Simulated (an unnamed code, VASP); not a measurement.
# MoP in two plane-wave programs

Wanted: the spread between two codes on one cell, functional and k mesh. The cell is taken from a series of runs on this material, whose earlier steps may have relaxed, scaled, displaced or heated it; both programs get it as it stands.

Method: plane waves, with VASP 6.6.1 beside it; PBEsol and PBE with D3(BJ), in the unnamed code.

### 1. Starting point

Symmetry: P-6m2, No. 187, hexagonal system. The conventional cell has a = 3.207 Å, b = 3.207 Å, c = 3.173 Å, α = 90.00°, β = 90.00°, γ = 120.00°. Nearest to Mo lie 6 P at 2.44 Å. Nearest to P lie 6 Mo at 2.44 Å. Farther neighbours are not listed.

Structure file:

```cif
data_structure
_symmetry_space_group_name_H-M 'P 1'
_symmetry_Int_Tables_number 1
_cell_length_a 3.2068
_cell_length_b 3.2068
_cell_length_c 3.1733
_cell_angle_alpha 90.000
_cell_angle_beta 90.000
_cell_angle_gamma 120.000
_cell_volume 28.26
loop_
_atom_site_label
_atom_site_type_symbol
_atom_site_fract_x
_atom_site_fract_y
_atom_site_fract_z
_atom_site_occupancy
Mo1 Mo 0.00000 0.00000 0.00000 1
P2 P 0.33333 0.66667 0.50000 1
```

### 2. VASP: relaxation of cell and atoms, PBEsol

The relaxed volume is the usual yardstick between codes: in a stiff, nearly cubic crystal its relative difference is about their pressure difference at one cell divided by the bulk modulus.

Lines of VASP's logs that name or quote its potential files are left out.

Input file INCAR:

```
SYSTEM = MoP
PREC = Accurate
ENCUT = 500
EDIFF = 1E-07
NELM = 120
ISMEAR = 1
SIGMA = 0.2
LREAL = .FALSE.
ALGO = Normal
GGA = PS
NBANDS = 15
LASPH = .TRUE.
LORBIT = 11
LWAVE = .FALSE.
LCHARG = .FALSE.
ISIF = 3
IBRION = 2
NSW = 80
EDIFFG = -0.005
GGA_COMPAT = .FALSE.
NELMIN = 4
KPAR = 2
```

Input file POSCAR:

```
MoP
1.0
    3.2067710000      0.0000000000      0.0000000000
   -1.6033850000      2.7771450000      0.0000000000
    0.0000000000      0.0000000000      3.1732670000
Mo P
1 1
Direct
    0.0000000000      0.0000000000      0.0000000000
    0.3333333333      0.6666666667      0.5000000000
```

Input file KPOINTS:

```
Automatic mesh
0
Gamma
15 15 16
0 0 0
```

The projector-augmented-wave data sets are Mo_sv and P (PBE family, release 64).

Launch:

```bash
> mpirun -np 2 vasp_std
```

Numbers of over 12 decimals in the logs are rounded to 6 here.

Output:

```text
[banner, memory and clock lines left out]
running    2 mpi-ranks, on    1 nodes
 distrk:  each k-point on    1 cores,    2 groups
 distr:  one band on    1 cores,    1 groups

 POSCAR found type information on POSCAR MoP
 POSCAR found :  2 types and       2 ions
|                                                                             |
|               ----> ADVICE to this user running VASP <----                  |
|                                                                             |
|     You enforced a specific xc type in the INCAR file but a different       |
|     [... a line on the potential file left out ...]
|     I HOPE YOU KNOW WHAT YOU ARE DOING!                                     |
|                                                                             |

 LDA part: xc-table for (Slater+PW92), standard interpolation
 POSCAR, INCAR and KPOINTS ok, starting setup
 FFT: planning ... GRIDC
 FFT: planning ... GRID_SOFT
 FFT: planning ... GRID
 WAVECAR not read
 entering main loop
       N       E                     dE             d eps       ncg     rms          rms(c)
DAV:   1     0.114584476908E+03    0.11458E+03   -0.98048E+03  7306   0.117E+03
DAV:   2    -0.177432741031E+02   -0.13233E+03   -0.12919E+03  9075   0.323E+02
DAV:   3    -0.200923874583E+02   -0.23491E+01   -0.23351E+01  8830   0.416E+01
DAV:   4    -0.201028155234E+02   -0.10428E-01   -0.10426E-01  8970   0.319E+00
DAV:   5    -0.201029035257E+02   -0.88002E-04   -0.88001E-04  8844   0.276E-01    0.235E+01
DAV:   6    -0.191103996626E+02    0.99250E+00   -0.41240E+00  7983   0.173E+01    0.554E+00
DAV:   7    -0.190658580829E+02    0.44542E-01   -0.18635E-01  7500   0.377E+00    0.412E+00
DAV:   8    -0.190510053819E+02    0.14853E-01   -0.32255E-02  9299   0.138E+00    0.305E-01
DAV:   9    -0.190508891497E+02    0.11623E-03   -0.61687E-04  8004   0.237E-01    0.193E-01
DAV:  10    -0.190508634163E+02    0.25733E-04   -0.20931E-04  8984   0.143E-01    0.301E-02
DAV:  11    -0.190508622930E+02    0.11233E-05   -0.14029E-05  8144   0.359E-02    0.175E-02
DAV:  12    -0.190508621832E+02    0.10978E-06   -0.51821E-07  8904   0.589E-03    0.246E-03
DAV:  13    -0.190508620709E+02    0.11234E-06   -0.20783E-08  4037   0.132E-03    0.638E-04
DAV:  14    -0.190508620604E+02    0.10483E-07   -0.35765E-09  3939   0.510E-04
   1 F= -.19050862E+02 E0= -.19050660E+02  d E =-.190509E+02
 curvature:   0.00 expect dE= 0.000E+00 dE for cont linesearch  0.000E+00
 trial: gam= 0.00000 g(F)=  0.764E-44 g(S)=  0.269E-03 ort = 0.000E+00 (trialstep = 0.100E+01)
 search vector abs. value=  0.269E-03
 bond charge predicted
       N       E                     dE             d eps       ncg     rms          rms(c)
DAV:   1    -0.190547616057E+02   -0.38995E-02   -0.93115E-02  7486   0.348E+00    0.776E-01
DAV:   2    -0.190510582237E+02    0.37034E-02   -0.15978E-02  7444   0.121E+00    0.117E-01
DAV:   3    -0.190507599261E+02    0.29830E-03   -0.54212E-04  7857   0.171E-01    0.598E-02
DAV:   4    -0.190507032108E+02    0.56715E-04   -0.25318E-04  7871   0.138E-01    0.420E-02
DAV:   5    -0.190507044736E+02   -0.12628E-05   -0.49603E-06  9296   0.198E-02    0.248E-02
DAV:   6    -0.190507033011E+02    0.11726E-05   -0.25515E-06  7738   0.119E-02    0.159E-03
DAV:   7    -0.190507033025E+02   -0.13983E-08   -0.11342E-07  6165   0.276E-03
   2 F= -.19050703E+02 E0= -.19050501E+02  d E =0.158758E-03
 trial-energy change:    0.000159  1 .order    0.000155   -0.000269    0.000580
 step:   0.3118(harm=  0.3173)  dis= 0.00000  next Energy=   -19.050904 (dE=-0.419E-04)
 bond charge predicted
       N       E                     dE             d eps       ncg     rms          rms(c)
DAV:   1    -0.190528135559E+02   -0.21103E-02   -0.44008E-02  7493   0.239E+00    0.541E-01
DAV:   2    -0.190510584930E+02    0.17551E-02   -0.73707E-03  7451   0.823E-01    0.803E-02
DAV:   3    -0.190509233699E+02    0.13512E-03   -0.24437E-04  7892   0.116E-01    0.417E-02
DAV:   4    -0.190508989245E+02    0.24445E-04   -0.11802E-04  7885   0.948E-02    0.302E-02
DAV:   5    -0.190509018287E+02   -0.29042E-05   -0.21831E-06  9250   0.132E-02    0.172E-02
DAV:   6    -0.190509035656E+02   -0.17369E-05   -0.11822E-06  7759   0.817E-03    0.113E-03
DAV:   7    -0.190509035583E+02    0.73769E-08   -0.49909E-08  4562   0.181E-03
   3 F= -.19050904E+02 E0= -.19050702E+02  d E =-.414979E-04
 curvature:  -0.16 expect dE=-0.112E-07 dE for cont linesearch -0.690E-08
 trial: gam=-0.01244 g(F)=  0.737E-44 g(S)=  0.706E-07 ort = 0.342E-05 (trialstep = 0.862E+00)
 search vector abs. value=  0.273E-07
 reached required accuracy - stopping structural energy minimisation
```

Parts of OUTCAR (step 2):

```text
ion  position               nearest neighbor table
   1  0.000  0.000  0.000-   2 2.44   2 2.44   2 2.44   2 2.44   2 2.44   2 2.44
   2  0.333  0.667  0.500-   1 2.44   1 2.44   1 2.44   1 2.44   1 2.44   1 2.44

  LATTYP: Found a hexagonal cell.
 ALAT       =     3.2067710000
 C/A-ratio  =     0.9895521071

 Subroutine GETGRP returns: Found 12 space group operations
 (whereof 12 operations were pure point group operations)

The static configuration has the point symmetry D_3h.

 Found    243 irreducible k-points:

   k-points           NKPTS =    243   k-points in BZ     NKDIM =    243   number of bands    NBANDS=     15

   dimension x,y,z NGX =    24 NGY =   24 NGZ =   24
   dimension x,y,z NGXF=    48 NGYF=   48 NGZF=   48

   ENCUT  =  500.0 eV  36.75 Ry    6.06 a.u.   5.85  5.85  5.79*2*pi/ulx,y,z

   NELECT =      19.0000    total number of electrons

 k-points in reciprocal lattice and weights: Automatic mesh
   0.00000000  0.00000000  0.00000000       0.000
   0.06666667  0.00000000  0.00000000       0.002
   0.13333333 -0.00000000  0.00000000       0.002
   0.20000000 -0.00000000  0.00000000       0.002
   0.26666667 -0.00000000  0.00000000       0.002
   0.33333333  0.00000000  0.00000000       0.002
   0.40000000  0.00000000  0.00000000       0.002
   0.46666667  0.00000000  0.00000000       0.002
   0.06666667  0.06666667  0.00000000       0.002
[...]
0.33333333  0.26666667  0.50000000       0.003
   0.33333333  0.33333333  0.50000000       0.001

 average (electrostatic) potential at core
       1 -69.5474       2 -77.0533

 E-fermi :  12.0307

 k-point     1 :       0.0000    0.0000    0.0000
  band No.  band energies     occupation
    ...
      5      -1.9784      2.00000
      6       7.7334      2.00000
      7       8.6818      2.00000
      8       8.6818      2.00000
      9      11.3660      2.00003
     10      12.3343     -0.05371
     11      12.3343     -0.05371
     12      16.2601      0.00000
     13      16.2601      0.00000
     14      17.5975      0.00000
    ...

 k-point     2 :       0.0667    0.0000    0.0000
  band No.  band energies     occupation
    ...
      5      -1.8943      2.00000
      6       7.7040      2.00000
      7       8.5909      2.00000
      8       8.7549      2.00000
      9      10.8530      2.00000
     10      12.2996     -0.06719
     11      12.9116     -0.00000
     12      15.8869     -0.00000
     13      16.0889      0.00000
     14      17.9017      0.00000
    ...

 k-point     3 :       0.1333   -0.0000    0.0000
  band No.  band energies     occupation
    ...
      5      -1.6483      2.00000
      6       7.4806      2.00000
      7       8.5004      2.00000
      8       8.9672      2.00000
      9      10.1237      2.00000
     10      12.2036     -0.00954
     11      13.8213     -0.00000
     12      15.0790     -0.00000
     13      15.6754     -0.00000
     14      18.6044      0.00000
    ...

  Total        0.0001048      0.0001048      0.0017047      0.0000000      0.0000000      0.0000000
  in kB        0.0059328      0.0059328      0.0965179      0.0000000      0.0000000      0.0000000
  external PRESSURE =       0.0361278 kB  Pullay stress =       0.0000000 kB

  energy-cutoff  :      500.00
  volume of cell :       28.30
      direct lattice vectors                 reciprocal lattice vectors
     3.208006415  0.000000000  0.000000000     0.311720075  0.179971623  0.000000000
    -1.604002707  2.778214900 -0.000000000    -0.000000000  0.359943358  0.000000000
     0.000000000 -0.000000000  3.175103157    -0.000000000  0.000000000  0.314950397

 POSITION                                       TOTAL-FORCE (eV/Angst)
 -----------------------------------------------------------------------------------
      0.00000     -0.00000      3.17510         0.000000     -0.000000      0.000000
      0.00000      1.85214      1.58755        -0.000000      0.000000      0.000000
 -----------------------------------------------------------------------------------
    total drift:                               -0.000007     -0.000002      0.000000

  FREE ENERGIE OF THE ION-ELECTRON SYSTEM (eV)
  ---------------------------------------------------
  free  energy   TOTEN  =       -19.0509035583 eV

  energy  without entropy=      -19.0502974314  energy(sigma->0) =      -19.05070152

 reached required accuracy - stopping structural energy minimisation

 total charge
# of ion       s       p       d       tot
------------------------------------------
    1        2.279   6.199   4.159  12.638
    2        1.010   1.511   0.000   2.521
--------------------------------------------------
tot          3.289   7.711   4.159  15.159

[... 3 further parts left out ...]
```

### 3. The unnamed code: relaxation of cell and atoms, PBEsol

The unnamed code runs on its default PAW (the set named soft_2) files.

The same cell, functional, mesh and smearing now go to the unnamed code, which takes its cutoff from its data sets.

Input file input.yaml:

```yaml
crystal:
  lattice:
    - [3.2067708915, 0.0, 0.0]
    - [-1.6033854457, 2.7771450561, 0.0]
    - [0.0, 0.0, 3.1732667433]
  atoms:
    - { symbol: Mo, position: [0.0, 0.0, 0.0] }
    - { symbol: P, position: [0.3333333333, 0.6666666667, 0.5] }
kpoints:
  mp_grid: { grid: [15, 15, 16] }
hamiltonian:
  xc: pbesol
scf:
  occupations: { method: methfessel_paxton, width: 0.2 }
output:
  forces: true
  stress: true
  eigenvalues: true
relax:
  adjacent_minimum: "off"
  f_tol: 0.001
  max_steps: 60
  cell: { stress_tol: 0.01 }
```

Launch:

```bash
> dft run input.yaml --threads 4 --pin off --max-ram 14336MiB --backend cpu --events-out ev --progress --plain --runs-dir out
```

Output:

```text
Engine: dft, aarch64-unknown-linux-gnu
Pseudopotentials: kind: paw
Pseudopotential: Mo, paw, valence charge 14, recommended cutoff 420 eV (normal), Mo.paw
Pseudopotential: P, paw, valence charge 5, recommended cutoff 420 eV (normal), P.paw
Functional definition: PBEsol
  exchange = pbesol_x
  correlation = pbesol_c
Crystal: 2 atoms, lattice volume = 28.260 Å³
Basis set: ecut = 420 eV, 551 PW (Γ), exchange–correlation on 48×48×48 points (8 copies of the dense FFT grid, shifted against one another)
Bands: 14, of which v1, the nominal top of the filled ones, is band 10 counted from 1 (9 counted from 0)
Symmetry: 12 space group operations
Space group: P-6m2 (ITA 187), of the structure as read, at distance tolerance 3.0e-5 Å
k-points: 243 of 3600 (time reversal used)
Non-local potential: Mo, projectors of the file, l = 0: 3, l = 1: 2, l = 2: 2, l = 3: 1
Non-local potential: P, projectors of the file, l = 0: 2, l = 1: 2, l = 2: 2
PAW form: soft (Blöchl's): semilocal exchange-correlation on the pseudo side does not see the compensation charge
PAW frozen core: Mo, regenerated for the run's functional, and the local potential with it (the file was generated under x = pbe(κ = 0.804, μ = 0.219515), c = pbe(β = 0.066725))
PAW frozen core: P, regenerated for the run's functional, and the local potential with it (the file was generated under x = pbe(κ = 0.804, μ = 0.219515), c = pbe(β = 0.066725))
PAW one-centre angular grid: Mo, 590 points (default); XC on 64 Gauss nodes
PAW one-centre angular grid: P, 110 points (default); XC on 64 Gauss nodes
Initial density: superposition of atomic densities (neutral atoms: chi_scale 0, normalization atom), corrected by the library's trained network
Initial wavefunctions: pseudopotential atomic-orbital guess
Functional: x = pbesol(κ = 0.804, μ = 0.123457), c = pbesol(β = 0.046)
SCF iter   1: F=—  HF=-5639.036965 eV  |F-HF|=—  |Δ(HF+E_count)|=         —  Δρ=7.55e-3  dr2=6.99e-3  ethr=1.77e-3  ⟨swp⟩=5.0  Hψ=19459  notcnv=0
preconditioner: auto → none  [metal: Δε(μ)=0.017 eV  Ē_g=8.947 eV  σ=0.200 eV  W_gap=0.07  n_scr=8 (ndim 8)  ℏωp=23.2 eV  f_vac=0.000  D(μ)=0.84/eV (n_scr^D=8)  sad-step TF]
SCF iter   2: F=—  HF=-5639.036587 eV  |F-HF|=—  |Δ(HF+E_count)|=   3.78e-4  S|Δr|=    0.00e0  Δρ=4.35e-3  dr2=2.53e-3  ethr=3.68e-5  ⟨swp⟩=1.1  Hψ=5366  notcnv=0
SCF iter   3: F=—  HF=-5639.036543 eV  |F-HF|=—  |Δ(HF+E_count)|=   4.38e-5  S|Δr|=    0.00e0  Δρ=2.31e-4  dr2=9.28e-6  ethr=1.33e-5  ⟨swp⟩=2.3  Hψ=4985  notcnv=0
SCF iter   4: F=—  HF=-5639.036543 eV  |F-HF|=—  |Δ(HF+E_count)|=   1.19e-7  S|Δr|=    0.00e0  Δρ=4.06e-5  dr2=3.06e-7  ethr=4.88e-8  ⟨swp⟩=2.1  Hψ=5529  notcnv=0
SCF iter   5: F=-5639.036543 eV  HF=-5639.036543 eV  |F-HF|=4.00e-10  |Δ(HF+E_count)|=   2.13e-8  S|Δr|=    0.00e0  Δρ=4.99e-6  dr2=3.45e-9  ethr=5.26e-10  ⟨swp⟩=6.1  Hψ=15408  notcnv=0
SCF 1 converged in 5 iterations: F = -5639.036543 eV  dr2 = 3.45e-9
  greatest PAW one-centre occupation: 0.999 electrons in one spin orbital (limit 2), on the Mo atom at site 0 (counted from 0), in its partial waves of l = 0
relax step   1: F+E_penalty+E_count = -5639.03654261 eV  Δ(F+E_penalty+E_count) = +0.000e0 eV  max|allowed force component| = 5.551e-17 eV/Å  Δτ_max = 0.0000 Å  P = -0.033 GPa  Ω = 28.260 Å³  (5 SCF iters, dr2 threshold 1.00e-7 eV, accepted)
[...]
relax step   2: F+E_penalty+E_count = -5639.03654395 eV  Δ(F+E_penalty+E_count) = -1.339e-6 eV  max|allowed force component| = 4.626e-17 eV/Å  Δτ_max = 0.0000 Å  P = +0.016 GPa  Ω = 28.252 Å³  energy of the carried Pulay correction = +1.671e-6 eV  (3 SCF iters, dr2 threshold 6.44e-9 eV, rejected (line search))
[...]
relax step   3: F+E_penalty+E_count = -5639.03654475 eV  Δ(F+E_penalty+E_count) = -2.141e-6 eV  max|allowed force component| = 2.776e-17 eV/Å  Δτ_max = 0.0000 Å  P = -0.003 GPa  Ω = 28.255 Å³  energy of the carried Pulay correction = +9.669e-7 eV  (5 SCF iters, accepted)
[...]
relax step   4: F+E_penalty+E_count = -5639.03654345 eV  Δ(F+E_penalty+E_count) = +1.297e-6 eV  max|allowed force component| = 2.776e-17 eV/Å  Δτ_max = 0.0000 Å  P = -0.003 GPa  Ω = 28.255 Å³  stress off target by 4.06e-3 GPa  SCF on the basis re-selected at this cell (its energy is not comparable with the rows above)  (4 SCF iters)
basis re-selected at this cell: Δ(F+E_penalty+E_count) = +1.297e-6 eV, ΔP = -0.000 GPa vs the last step (what re-selecting the basis moved, of the pressure what is left beyond the Pulay correction that the steps carried, after the strain that the cell walked since its last selection, with what the two solves' SCF thresholds leave and, on support functions, any second-order correction that the steps lacked; it is no m [...]
SCF converged after 4 iterations
Stability not checked: this state was not tested for a lower state beside it, because cold or Methfessel-Paxton smearing, or corrected tetrahedra, fill the levels in a way that the test cannot read (fill_not_monotonic; see scf.lower_state_search)
Free energy (F): -5639.036543 eV
Harris-Foulkes:  -5639.036543 eV  (|F-HF|=0.00e0)
Internal energy: -5639.035932 eV  (E = F + TS)
E sigma→0 (E₀):  -5639.036390 eV
Entropy (-TS):   -0.000612 eV (-0.306 meV/atom)
Fermi energy:    17.467040 eV
--- Per-component energies (eV) ---
  E_band       = -58.434624
  E_kinetic    = 518.301460
  E_local      = -1015.675463  (includes V_loc(G=0)·N_el)
  E_nonlocal   = 178.508365
  E_hartree    = 353.351296
  E_xc         = -246.414966
  E_vxc        = -293.135697  (∫ρ·V_xc dr)
  E_paw        = -3698.271094  (= ΣΔE_a)
  E_vpaw       = -153.135933  (= ΣTr[D̂ρ^β])
  E_aug_tail   = 0.000045  (compensation charges beyond the density's cutoff)
  E_ewald      = -1729.090971
  E_core_change = 0.255395  (= ΣΔE_core)
  E_smearing   = -0.000612  (= −TS)
  E_closure    = 0.000000  (closes the sum)
  Σ components = -5639.036543   (vs F -5639.036543, Δ=0.00e0)
--- Forces (eV/Å), atoms counted from 1 ---
  atom   1  Mo    -0.00000000    -0.00000000     0.00000000
  atom   2  P      0.00000000    -0.00000000     0.00000000
  max |Σ_I F_I| component: 2.04e-16 eV/Å
--- Stress (GPa, compression-positive) ---
       -0.001819       0.000000       0.000000
        0.000000      -0.001819       0.000000
        0.000000       0.000000      -0.004063
  P = ⅓ Tr σ = -0.0026 GPa (-0.026 kbar)
--- Band table (eV; the first three rows and the last of 243) ---
  k-point 0: bands = [... 6 lower, 14.1188, 14.1188, 16.8071, 17.7708, 17.7708, 21.7003, 21.7003, 23.0247]
  k-point 1: bands = [... 6 lower, 14.1495, 14.1495, 16.7660, 17.5960, 17.5960, 21.8476, 21.8476, 23.0776]
  k-point 2: bands = [... 6 lower, 14.2383, 14.2383, 16.7263, 17.1768, 17.1768, 22.1056, 22.1056, 23.2282]
  k-point 242: bands = [... 6 lower, 11.7110, 14.2392, 16.1100, 19.0564, 20.9162, 21.7647, 21.8144, 22.5071]
--- Relaxed structure (3 steps of the walk, 2 accepted, 1 SCFs on fresh bases) ---
  F+E_penalty+E_count = -5639.03654345 eV   max|allowed force component| = 2.776e-17 eV/Å   (the final SCF, on the basis selected at the relaxed cell)
  cell:  # Å, volume = 28.2554 Å³
    - [3.206355, -2.8863743444548875e-11, 0]
    - [-1.603177, 2.776785, 0]
    - [0, 0, 3.173566]
  atoms:
    - { symbol: Mo, position: [0, -3.7007434155248937e-17, 0.0] }
    - { symbol: P, position: [0.333333, 0.666667, 0.500000] }
```

Elapsed: 9.6 s, on 4 threads of Arm Neoverse V1, shared host; peak memory 0.45 GiB.

[end of part 1 of 2]

[Lines on the potential files, build, host, timing and source positions are cut from VASP's logs without a mark.]

[Logs are printed without paths, hosts, clocks, repeated set-up lines and the standing remarks that a program may print on its own settings, such as how far it seeks lower states.]

[Hosts, paths, dates, database ids (printed as entryN), source tags and the programs' standing remarks are cut or masked in the printed files.]

[VASP runs that did not converge can be left out without a line of their own.]
